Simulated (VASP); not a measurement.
# Li3Eu (Fm-3m) in VASP: further runs, part 2 of 2

VASP 6.6.1. The steps go on from the part before.

## 4. Single point, PBEsol, collinear spin, ferromagnetic start

This run uses another cell than the first one, of 26.98 Å³/atom.

Input file INCAR:

```
SYSTEM = Li3Eu
PREC     = Accurate       ! precision mode
ENCUT    = 520            ! plane-wave cutoff, eV
EDIFF    = 1E-7           ! SCF threshold, eV
ISMEAR   = 0              ! smearing method
SIGMA    = 0.1            ! smearing width, eV
LREAL    = .FALSE.        ! projectors in reciprocal space
LASPH    = .TRUE.         ! aspherical terms in the spheres
NELM     = 150            ! most SCF steps
ALGO     = Normal         ! electronic algorithm
ISIF     = 2              ! what is computed and relaxed
LWAVE    = .FALSE.        ! write WAVECAR
LCHARG   = .FALSE.        ! write CHGCAR
ISPIN    = 2              ! spin polarisation
MAGMOM   = 0 0 0 7        ! initial moments
LORBIT   = 11             ! projections on sites
LMAXMIX  = 6              ! l up to which the mixer works
GGA      = PS             ! functional
NBANDS   = 25             ! bands
```

Input file KPOINTS:

```
Automatic mesh
0
G
  6 6 6
  0 0 0
```

Input file POSCAR:

```
Li3Eu
1.0
    0.0000000000      3.7789618150      3.7789618150
    3.7789618150      0.0000000000      3.7789618150
    3.7789618150      3.7789618150      0.0000000000
Li Eu
3 1
Direct
    0.2500000000      0.2500000000      0.2500000000
    0.7500000000      0.7500000000      0.7500000000
    0.5000000000      0.5000000000      0.5000000000
    0.0000000000      0.0000000000      0.0000000000
```

Command:

```sh
$ cat potpaw_PBE.64/Li_sv/POTCAR potpaw_PBE.64/Eu/POTCAR > POTCAR
$ mpirun -np 1 vasp_std > vasp.out
```

Run time: 1.7 min. Hardware: 1 thread of Intel Xeon 6975P-C (Granite Rapids), shared host; peak memory 0.31 GiB.

It converged, with:

* Free energy: -17.0705 eV
* Net moment: 7.64 μB per cell
* Site moments: Li +0.01; Eu +6.71 μB
* Valence electrons inside the program's atomic spheres: Li 2.08, 2.07 (each value once); Eu 14.71

Levels at points of the mesh, in eV from the Fermi level:
Spin up:
```
           k point  band 14  band 15  band 16  band 17  band 18  band 19  band 20  band 21
(0.00, 0.00, 0.00)    -0.26    -0.26     0.19     0.19     0.19     1.82     1.82     3.27
(0.50, 0.00, 0.00)    -0.28    -0.28    -0.26     0.11     0.11     1.91     2.26     2.26
(0.50, 0.50, 0.00)    -0.29    -0.29    -0.27    -0.13     0.55     0.55     1.33     2.30
```
Spin down:
```csv
k point,band 5,band 6,band 7,band 8,band 9,band 10,band 11,band 12,band 13,band 14
"(0.00, 0.00, 0.00)",-18.11,-18.11,-18.11,-3.37,0.81,0.81,0.81,2.65,2.65,3.15
"(0.50, 0.00, 0.00)",-18.14,-18.12,-18.12,-1.87,-1.16,0.65,0.65,2.78,3.04,3.04
"(0.50, 0.50, 0.00)",-18.14,-18.12,-18.12,-1.46,-0.54,0.47,0.81,0.81,2.03,3.27
```

Caveat: the cutoff is under 1.25 times the usual one of these potentials, so pressure, stress and relaxed cells hold a basis-set (Pulay) error; the PAW data sets were made with another functional, which shifts forces and pressure a little; spin-orbit coupling is left out, which moves the levels of the heavy elements; semilocal functionals describe open f shells poorly, which spoils levels, moments and volumes.

## 5. Relaxation of cell and atoms, PBEsol+D3(BJ), collinear spin, ferromagnetic start

This run uses another cell than the first one, of 29.00 Å³/atom.

Input file INCAR:

```
PREC = Accurate
ENCUT = 600
EDIFF = 1E-6
ISMEAR = 0
SIGMA = 0.1
LREAL = False
LASPH = True
NELM = 150
ALGO = Normal
ISIF = 3
LWAVE = False
LCHARG = False
ISPIN = 2
MAGMOM = 0 0 0 7
LORBIT = 11
LMAXMIX = 6
GGA = PS
IVDW = 12
IBRION = 2
NSW = 60
EDIFFG = -0.01
```

Input file KPOINTS:

```
regular mesh
0
Gamma
  6 6 6
```

Input file POSCAR:

```
Li3Eu
1.0
    0.0000000000      3.8707910000      3.8707910000
    3.8707910000      0.0000000000      3.8707910000
    3.8707910000      3.8707910000      0.0000000000
Li Eu
3 1
Direct
    0.2500000000      0.2500000000      0.2500000000
    0.7500000000      0.7500000000      0.7500000000
    0.5000000000      0.5000000000      0.5000000000
    0.0000000000      0.0000000000      0.0000000000
```

Potentials or basis: VASP PAW PBE potentials, release 64 (Li_sv, Eu).

Command:

```sh
$ cat potpaw_PBE.64/Li_sv/POTCAR potpaw_PBE.64/Eu/POTCAR > POTCAR
$ mpirun -np 1 vasp_std > vasp.out
```

OUTCAR:

```text
PREC = Accurate
   ENCUT = 600
   EDIFF = 1E-6
   ISMEAR = 0
   LREAL = False
   LASPH = True
   NELM = 150
   ISIF = 3
   ISPIN = 2
   LORBIT = 11
   GGA = PS
   IVDW = 12
   IBRION = 2
   NSW = 60
   EDIFFG = -0.01
 IVDW          = 12

 ion  position               nearest neighbor table
   1  0.250  0.250  0.250-
   2  0.750  0.750  0.750-
   3  0.500  0.500  0.500-
   4  0.000  0.000  0.000-

  LATTYP: Found a face centered cubic cell.
 ALAT       =     7.7415820000

  Lattice vectors:

 A1 = (   0.0000000000,   3.8707910000,   3.8707910000)
 A2 = (   3.8707910000,   0.0000000000,   3.8707910000)
 A3 = (   3.8707910000,   3.8707910000,   0.0000000000)

Analysis of symmetry for initial positions (statically):
=====================================================================
 Subroutine PRICEL returns:
 Original cell was already a primitive cell.

 Routine SETGRP: Setting up the symmetry group for a
 face centered cubic supercell.

 Subroutine GETGRP returns: Found 48 space group operations
 (whereof 48 operations were pure point group operations)
 out of a pool of 48 trial point group operations.

The static configuration has the point symmetry O_h .

Analysis of symmetry for dynamics (positions and initial velocities):
=====================================================================
 Subroutine PRICEL returns:
 Original cell was already a primitive cell.

 Routine SETGRP: Setting up the symmetry group for a
 face centered cubic supercell.

 Subroutine GETGRP returns: Found 48 space group operations
 (whereof 48 operations were pure point group operations)
 out of a pool of 48 trial point group operations.

The dynamic configuration has the point symmetry O_h .

Analysis of structural, dynamic, and magnetic symmetry:
[... 126 lines left out ...]
     AMIX_MAG =   1.60;   BMIX_MAG =  1.00
  volume/ion in A,a.u.               =      29.00       195.69
  Fermi-wavevector in a.u.,A,eV,Ry     =   0.994465  1.879267 13.455630  0.988961
  Thomas-Fermi vector in A             =   2.126418
   LORBIT       =     11    0 simple, 1 ext, 2 COOP (PROOUT), +10 PAW based schemes
   GGA     = PS    functional components
   LHFCALC =     F    Hartree Fock is set to
   AEXX    =    0.0000 exact exchange contribution
   IVDW    =    12    specifies the selected vdW correction
   LEPSILON=     F    determine dielectric tensor
   LRPA    =     F    only Hartree local field effects (RPA)
 conjugate gradient relaxation of ions
 spin polarized calculation
 Gauss-broadening in eV      SIGMA  =   0.10
  energy-cutoff  :      600.00
  volume of cell :      115.99
 maximum number of plane-waves:      3892
 NGX is ok and might be reduce to    48
   NGX = 21   NGY = 21   NGZ = 21

--------------------------------------- Ionic step        1  -------------------------------------------

 number of electron      26.0000010 magnetization       7.5247944

 Free energy of the ion-electron system (eV)
  ---------------------------------------------------
  ext. energy  EPLUGINS =         0.00000000
  ---------------------------------------------------
  free energy    TOTEN  =       -17.04881679 eV

  energy without entropy =      -17.02928459  energy(sigma->0) =      -17.03905069

------------------------ aborting loop because EDIFF is reached ----------------------------------------

 Edisp (eV)   -0.68720

 E8    (eV) :    -0.4777
[... 121 lines left out ...]
--------------------------------------- Ionic step        4  -------------------------------------------

 number of electron      26.0000004 magnetization       8.0991739

 Free energy of the ion-electron system (eV)
  ---------------------------------------------------
  ext. energy  EPLUGINS =         0.00000000
  ---------------------------------------------------
  free energy    TOTEN  =       -17.03018123 eV

  energy without entropy =      -17.00591634  energy(sigma->0) =      -17.01804878

 E-fermi :   1.3806     XC(G=0):  -8.0232

 val. band max:        1.3646214420   @ k =   0.0000   0.0000   0.0000
 cond. band min:       1.4106430294   @ k =  -0.3333   0.5000   0.1667
 fundamental gap:      0.0460215874
 Fermi energy:         1.3806245625

 spin component 1

 k-point     1 :       0.0000    0.0000    0.0000
  band No.  band energies     occupation
      1     -44.4755      1.00000
      2     -44.4725      1.00000
      3     -44.0437      1.00000
      4     -40.1932      1.00000
      5     -18.9911      1.00000
      6     -18.9911      1.00000
[... 373 lines left out ...]
     20       3.4538      0.00000
     21       3.4997      0.00000
 Fermi energy:         1.3806245625

 spin component 2

 k-point     1 :       0.0000    0.0000    0.0000
  band No.  band energies     occupation
      1     -44.4125      1.00000
      2     -44.4097      1.00000
      3     -44.0276      1.00000
      4     -37.0466      1.00000
      5     -16.6347      1.00000
      6     -16.6347      1.00000
[... 408 lines left out ...]
  FREE ENERGIE OF THE ION-ELECTRON SYSTEM (eV)
  ---------------------------------------------------
  free  energy   TOTEN  =       -17.8683560118 eV

  energy  without entropy=      -17.8440911202  energy(sigma->0) =      -17.85622357

 reached required accuracy - stopping structural energy minimisation

 total charge

# of ion       s       p       d       f       tot
--------------------------------------------------
    1        2.041   0.054   0.000   0.000   2.095
    2        2.041   0.054   0.000   0.000   2.095
    3        2.035   0.047   0.000   0.000   2.082
    4        2.068   5.701   0.315   6.644  14.728
--------------------------------------------------
tot          8.185   5.856   0.315   6.644  20.999

 magnetization (x)

# of ion       s       p       d       f       tot
--------------------------------------------------
    1        0.012   0.018   0.000   0.000   0.030
    2        0.012   0.018   0.000   0.000   0.030
    3       -0.001   0.014   0.000   0.000   0.013
    4       -0.002  -0.080   0.201   6.641   6.760
--------------------------------------------------
tot          0.020  -0.030   0.201   6.641   6.832
```

OSZICAR:

```text
N       E                     dE             d eps       ncg     rms          rms(c)
DAV:   1     0.181501864779E+03    0.18150E+03   -0.11084E+04  1660   0.372E+03
DAV:   2     0.341137925038E+02   -0.14739E+03   -0.13541E+03  1849   0.438E+02
DAV:   3    -0.616079182951E+01   -0.40275E+02   -0.39238E+02  2162   0.146E+02
DAV:   4    -0.134807741644E+02   -0.73200E+01   -0.72539E+01  2560   0.550E+01
[... 141 lines left out ...]
DAV:  16    -0.170301951660E+02   -0.12431E-04   -0.85861E-05  2410   0.864E-02    0.215E-01
DAV:  17    -0.170301812949E+02    0.13871E-04   -0.28545E-05  2283   0.944E-02    0.160E-01
DAV:  18    -0.170301852622E+02   -0.39674E-05   -0.18850E-05  2283   0.324E-02    0.136E-01
DAV:  19    -0.170301804243E+02    0.48379E-05   -0.73960E-06  2288   0.474E-02    0.619E-02
DAV:  20    -0.170301812281E+02   -0.80377E-06   -0.95054E-06  2307   0.331E-02
   4 F= -.17868356E+02 E0= -.17856224E+02  d E =-.132344E+00  mag=     8.1016
```

CONTCAR:

```text
Li3Eu
   1.00000000000000
    -0.0000000000000000    3.6316779676736308    3.6316779676736308
     3.6316779676736308   -0.0000000000000000    3.6316779676736308
     3.6316779676736308    3.6316779676736308    0.0000000000000000
  Li              Eu
     3     1
Direct
     0.2500000000000000    0.2500000000000000    0.2500000000000000
     0.7500000000000000    0.7500000000000000    0.7500000000000000
     0.5000000000000000    0.5000000000000000    0.5000000000000000
     0.0000000000000000    0.0000000000000000    0.0000000000000000

  0.00000000E+00  0.00000000E+00  0.00000000E+00
  0.00000000E+00  0.00000000E+00  0.00000000E+00
  0.00000000E+00  0.00000000E+00  0.00000000E+00
  0.00000000E+00  0.00000000E+00  0.00000000E+00
```

Run time: 13 min. Hardware: 1 thread of Intel Xeon 6975P-C (Granite Rapids), shared host; peak memory 0.5 GiB.

What came out:

* Free energy: -17.8684 eV
* Relaxed volume: 23.95 Å³/atom
* Relaxed cell: a = 5.136 Å, b = 5.136 Å, c = 5.136 Å, α = 60.00°, β = 60.00°, γ = 60.00°
* Space group after relaxing (to 0.1 Å): Fm-3m (No. 225)
* Energy gained by relaxing: 33.1 meV/atom
* Ionic steps: 4
* Pressure after relaxing: 0.0 GPa
* Net moment: 8.10 μB per cell
* Site moments: Li +0.03, +0.01 (each value once); Eu +6.76 μB
* Valence electrons inside the program's atomic spheres: Li 2.10, 2.08 (each value once); Eu 14.73
* Dispersion energy per atom: -0.210 eV

The path:
```
step  energy change (eV)  largest force (eV/Å)  pressure (GPa)  volume (Å³)
   1              0.0000                0.0000           -1.96       115.99
   2             -0.0637                0.0000           -1.62       110.15
   3             -0.1306                0.0000            0.28        93.81
   4             -0.1323                0.0000            0.04        95.80
```

Final structure:
```cif
data_structure
_symmetry_space_group_name_H-M 'P 1'
_symmetry_Int_Tables_number 1
_cell_length_a 5.1360
_cell_length_b 5.1360
_cell_length_c 5.1360
_cell_angle_alpha 60.000
_cell_angle_beta 60.000
_cell_angle_gamma 60.000
_cell_volume 95.80
loop_
_atom_site_label
_atom_site_type_symbol
_atom_site_fract_x
_atom_site_fract_y
_atom_site_fract_z
_atom_site_occupancy
Li1 Li 0.25000 0.25000 0.25000 1
Li2 Li 0.75000 0.75000 0.75000 1
Li3 Li 0.50000 0.50000 0.50000 1
Eu1 Eu 0.00000 0.00000 0.00000 1
```

Caveat: the cutoff is under 1.25 times the usual one of these potentials, so pressure, stress and relaxed cells hold a basis-set (Pulay) error; the volume moved by over 15 % at a fixed basis, so the end points are rough; the PAW data sets were made with another functional, which shifts forces and pressure a little; spin-orbit coupling is left out, which moves the levels of the heavy elements; semilocal functionals describe open f shells poorly, which spoils levels, moments and volumes. The state reached can hang on the start; a lower one may exist.

## 6. The runs side by side

```tsv
task	level	cell	cutoff (eV)	gap on the mesh (eV)	moment (μB)
single point	BLYP+D3(BJ)	a = 5.090 Å, angles 60.0°, 4 atoms	520	none	7.63
single point	PBEsol+D3(BJ)	a = 5.190 Å, angles 60.0°, 4 atoms	520	none	7.85
single point	PBEsol	a = 5.344 Å, angles 60.0°, 4 atoms	520	none	7.64
relaxation of cell and atoms	PBEsol+D3(BJ)	relaxed from a = 5.474 Å, angles 60.0°, 4 atoms	600	none	8.10
```

Alike in all rows: potentials or basis VASP PAW PBE potentials, release 64 (Li_sv, Eu); spin collinear, ferromagnetic start; k mesh 6 × 6 × 6; smearing gaussian 0.1 eV.

Caveats: the cutoff is under 1.25 times the usual one of these potentials, so pressure, stress and relaxed cells hold a basis-set (Pulay) error; the PAW data sets were made with another functional, which shifts forces and pressure a little; spin-orbit coupling is left out, which moves the levels of the heavy elements; semilocal functionals describe open f shells poorly, which spoils levels, moments and volumes; the volume moved by over 15 % at a fixed basis, so the end points are rough (at least some runs).

Total energies depend on the potentials used, so only differences within one code and one set of settings carry meaning.
